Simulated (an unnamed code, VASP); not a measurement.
**In17Se15 in two plane-wave programs**

Aim: how closely do two programs agree when they are given the same cell, functional and k mesh? The structure shown is the end of the VASP relaxation below.

Calculated with the unnamed code; plane waves, with VASP 6.6.1 beside it; single point at PBEsol.

**1. The structure**

The cell holds 32 atoms: 17 In and 15 Se. Its edges and angles: a = 8.057 Å, b = 8.057 Å, c = 17.014 Å, α = 90.0°, β = 90.0°, γ = 120.0°. It derives from InSe. Nearest the centre at fractional (0.333, 0.167, 0.407): In17 at 0.97 Å, In6 at 2.67 Å, In7 at 2.68 Å, In5 at 2.69 Å, Se31 at 3.79 Å, Se30 at 3.79 Å, Se29 at 3.79 Å, Se20 at 4.03 Å. The cell carries charge +2.

**2. VASP: relaxation, PBEsol**

This run makes the geometry at which the two programs are then compared.

Lines of VASP's logs that name or quote its potential files are left out.

Input file INCAR:

```
SYSTEM = In17Se15
PREC = Normal
ENCUT = 300
EDIFF = 1E-05
NELM = 120
ISMEAR = 0
SIGMA = 0.05
LREAL = Auto
ALGO = Fast
GGA = PS
NELECT = 139
ISPIN = 2
MAGMOM = 0 0 0 0 0.6 0.6 0.6 0 0 0 0 0 0 0 0 0 0.6 0 0 0 0 0 0 0 0 0 0 0 0 0 0 0
LORBIT = 11
LWAVE = True
LCHARG = .FALSE.
NCORE = 8
IBRION = 2
NSW = 50
ISIF = 2
EDIFFG = -0.03
POTIM = 0.4
MAXMIX = 40
ISYM = 0
```

Input file POSCAR:

```
In17Se15
1.0
    8.0572075968      0.0000000000      0.0000000000
   -4.0286037984      6.9777464624      0.0000000000
    0.0000000000      0.0000000000     17.0140360012
In Se
17 15
Direct
    0.3333333300      0.1666666700      0.8314070600
    0.3333333300      0.6666666700      0.8314070600
    0.8333333300      0.1666666700      0.8314070600
    0.8333333300      0.6666666700      0.8314070600
    0.1635743700      0.3326329200      0.3305569600
    0.1689817900      0.8335041100      0.3308913800
    0.6632024400      0.3322275700      0.3314214100
    0.6666666700      0.8333333300      0.3314070600
    0.3333333300      0.1666666700      0.6685929400
    0.3333333300      0.6666666700      0.6685929400
    0.8333333300      0.1666666700      0.6685929400
    0.8333333300      0.6666666700      0.6685929400
    0.1666666700      0.3333333300      0.1685929400
    0.1666666700      0.8333333300      0.1685929400
    0.6666666700      0.3333333300      0.1685929400
    0.6666666700      0.8333333300      0.1685929400
    0.3374598100      0.1704981300      0.4075719700
    0.3333333300      0.6666666700      0.4070062300
    0.8333333300      0.1666666700      0.4070062300
    0.8333333300      0.6666666700      0.4070062300
    0.1666666700      0.3333333300      0.9070062300
    0.1666666700      0.8333333300      0.9070062300
    0.6666666700      0.3333333300      0.9070062300
    0.6666666700      0.8333333300      0.9070062300
    0.3333333300      0.1666666700      0.0929937700
    0.3333333300      0.6666666700      0.0929937700
    0.8333333300      0.1666666700      0.0929937700
    0.8333333300      0.6666666700      0.0929937700
    0.1666666700      0.3333333300      0.5929937700
    0.1666666700      0.8333333300      0.5929937700
    0.6666666700      0.3333333300      0.5929937700
    0.6666666700      0.8333333300      0.5929937700
```

Input file KPOINTS:

```
Automatic mesh
0
Gamma
2 2 1
0 0 0
```

Potentials, in the order of the species: In and Se (PBE family, release 64).

Started as:

```sh
$ mpirun -np 8 vasp_std
```

Numbers of over 12 decimals in the logs are rounded to 6 here.

Log:

```text
[banner, memory and clock lines left out]
running    8 mpi-ranks, on    1 nodes
[...]
|                                                                             |
|           W    W    AA    RRRRR   N    N  II  N    N   GGGG   !!!           |
|           W    W   A  A   R    R  NN   N  II  NN   N  G    G  !!!           |
|           W    W  A    A  R    R  N N  N  II  N N  N  G       !!!           |
|           W WW W  AAAAAA  RRRRR   N  N N  II  N  N N  G  GGG   !            |
|           WW  WW  A    A  R   R   N   NN  II  N   NN  G    G                |
|           W    W  A    A  R    R  N    N  II  N    N   GGGG   !!!           |
|                                                                             |
|     For optimal performance we recommend to set                             |
|       NCORE = 2 up to number-of-cores-per-socket                            |
|     NCORE specifies how many cores store one orbital (NPAR=cpu/NCORE).      |
|     This setting can greatly improve the performance of VASP for DFT.       |
[...]
RMM:  18    -0.125212412012E+03   -0.48317E-05   -0.85493E-06   825   0.561E-03
   1 F= -.12521241E+03 E0= -.12520239E+03  d E =-.125212E+03  mag=     0.0238
[... from here on, the cycles between the ionic steps are left out ...]
  17 F= -.12654920E+03 E0= -.12654418E+03  d E =-.912331E-02  mag=     0.4999
  18 F= -.12654965E+03 E0= -.12654463E+03  d E =-.957686E-02  mag=     0.4929
  19 F= -.12655555E+03 E0= -.12655050E+03  d E =-.589354E-02  mag=     0.4991
  20 F= -.12655586E+03 E0= -.12655078E+03  d E =-.620635E-02  mag=     0.4905
  21 F= -.12655951E+03 E0= -.12655444E+03  d E =-.365287E-02  mag=     0.4927
  22 F= -.12655964E+03 E0= -.12655457E+03  d E =-.378214E-02  mag=     0.4911
  23 F= -.12656151E+03 E0= -.12655646E+03  d E =-.186542E-02  mag=     0.4920
  24 F= -.12656151E+03 E0= -.12655646E+03  d E =-.187105E-02  mag=     0.4911
  25 F= -.12656227E+03 E0= -.12655722E+03  d E =-.751691E-03  mag=     0.4948
  26 F= -.12656227E+03 E0= -.12655723E+03  d E =-.759046E-03  mag=     0.4930
  27 F= -.12656299E+03 E0= -.12655795E+03  d E =-.716785E-03  mag=     0.4924
 trial-energy change:   -0.000717  1 .order   -0.000676   -0.000838   -0.000513
 step:   4.7074(harm=  7.1708)  dis= 0.00733  next Energy=  -126.563181 (dE=-0.908E-03)
 reached required accuracy - stopping structural energy minimisation
 writing wavefunctions
```

OUTCAR, selected parts (step 2):

```text
  Total      -14.9653476    -14.8972882    -19.1133174      0.0085264     -0.0397582     -0.0143411
  in kB      -25.0663042    -24.9523075    -32.0139725      0.0142814     -0.0665932     -0.0240207
  external PRESSURE =     -27.3441947 kB  Pullay stress =       0.0000000 kB

 POSITION                                       TOTAL-FORCE (eV/Angst)
 -----------------------------------------------------------------------------------
      2.01336      1.16175     14.26605        -0.000903     -0.000827      0.001408
     -0.01604      4.64317     14.04970        -0.001840     -0.002759      0.006310
      6.04179      1.17973     14.05055        -0.001543      0.003459      0.001484
      4.04258      4.64228     14.04985         0.001725     -0.003000      0.000651
     -0.02583      2.34763      5.64214         0.000858      0.011030      0.013085
     -2.01260      5.79365      5.65075         0.013338      0.000949      0.007338
      4.05299      2.34468      5.64532         0.006605      0.000189      0.015298
      2.01882      5.81839      5.66564        -0.013485     -0.001580      0.019980
      2.01242      1.16055     11.52499         0.000463     -0.000918     -0.019048
      0.03574      4.67317     11.24105        -0.004735     -0.002735      0.000724
      6.04096      1.11938     11.24156        -0.003452      0.008762     -0.006761
      3.99006      4.67281     11.24076         0.007102     -0.005929     -0.005614
      0.02011      2.31431      2.82882        -0.012500      0.008276      0.005496
     -2.01390      5.83590      2.83412         0.002964     -0.017590      0.002327
[...]
-----------------------------------------------------------------------------------
    total drift:                                0.004971      0.009536      0.000192

  FREE ENERGIE OF THE ION-ELECTRON SYSTEM (eV)
  ---------------------------------------------------
  free  energy   TOTEN  =      -126.5629899562 eV

  energy  without entropy=     -126.5529098146  energy(sigma->0) =     -126.55794989

 reached required accuracy - stopping structural energy minimisation

 magnetization (x)
# of ion       s       p       d       tot
------------------------------------------
    1       -0.000   0.000  -0.000  -0.000
    2        0.001   0.002   0.000   0.003
    3        0.001   0.002   0.000   0.003
    4        0.001   0.002   0.000   0.003
    5        0.008   0.045   0.001   0.054
    6        0.008   0.043   0.001   0.052
    7        0.008   0.045   0.001   0.055
    8        0.000   0.000  -0.000   0.001
    9        0.001  -0.000   0.000   0.001
   10       -0.000   0.002   0.000   0.003
   11       -0.000   0.002   0.000   0.003
   12       -0.000   0.002   0.000   0.003
   13        0.003   0.009   0.001   0.014
[...]
--------------------------------------------------
tot          0.044   0.278   0.018   0.339

[... 3 further parts left out ...]
[key lines of the parts left out:]
E-fermi :   2.6014
```

The cell is charged against a uniform background. The data set In keeps the semicore shell frozen, which is cheaper and a little less accurate.

[end of part 1 of 2]

[Lines on the potential files, build, host, timing and source positions are cut from VASP's logs without a mark.]

[Logs are printed without paths, hosts, clocks, repeated set-up lines and the standing remarks that a program may print on its own settings, such as how far it seeks lower states.]

[Hosts, paths, dates, database ids (printed as entryN), source tags and the programs' standing remarks are cut or masked in the printed files.]
